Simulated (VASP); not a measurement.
Here is a VASP 6.6.1 calculation.

The input INCAR:

```
SYSTEM = MgNiH
PREC = Accurate ; ENCUT = 520
EDIFF = 1E-7 ; ISMEAR = -1
SIGMA = 0.05 ; LREAL = .False.
LASPH = .True. ; NELM = 120
ALGO = Normal ; ISIF = 2
LWAVE = .False. ; LCHARG = .True.
ISPIN = 2 ; MAGMOM = 1 0 0
LORBIT = 11 ; LMAXMIX = 4
GGA = PE ; LELF = .True.
LVHAR = .True. ; NBANDS = 18
```

File KPOINTS:

```
regular mesh
0
Gamma
  9 9 8
  0 0 0
```

The input POSCAR:

```
MgNiH
1.0
    3.0881170000      0.0000000000      0.0000000000
    0.0000000000      3.0881170000      0.0000000000
    0.0000000000      0.0000000000      3.2570240000
Ni Mg H
1 1 1
Direct
    0.4979970000      0.4898560000      0.4953360000
   -0.0078160000     -0.0083650000      0.0079940000
    0.5131790000      0.4893430000      0.0011720000
```

Potentials or basis: VASP PAW PBE potentials, release 64 (Ni, Mg, H).

Command:

```bash
$ cat potpaw_PBE.64/Ni/POTCAR potpaw_PBE.64/Mg/POTCAR potpaw_PBE.64/H/POTCAR > POTCAR
$ mpirun -np 1 vasp_std > vasp.out
```

Predict the largest force.

0.259 eV/Å.

Estimate the net moment.

0.00 μB per cell.

Stress tensor (GPa, compression positive):
```
 1.34 -0.02 -0.05
-0.02  1.40  0.01
-0.05  0.01 -1.19
```

Run time: the PBE single point behind this (3 atoms in its input) needed 94 s of wall time on one MPI rank of Intel Xeon 6975P-C (Granite Rapids). The host was shared with other jobs, which can slow a run.
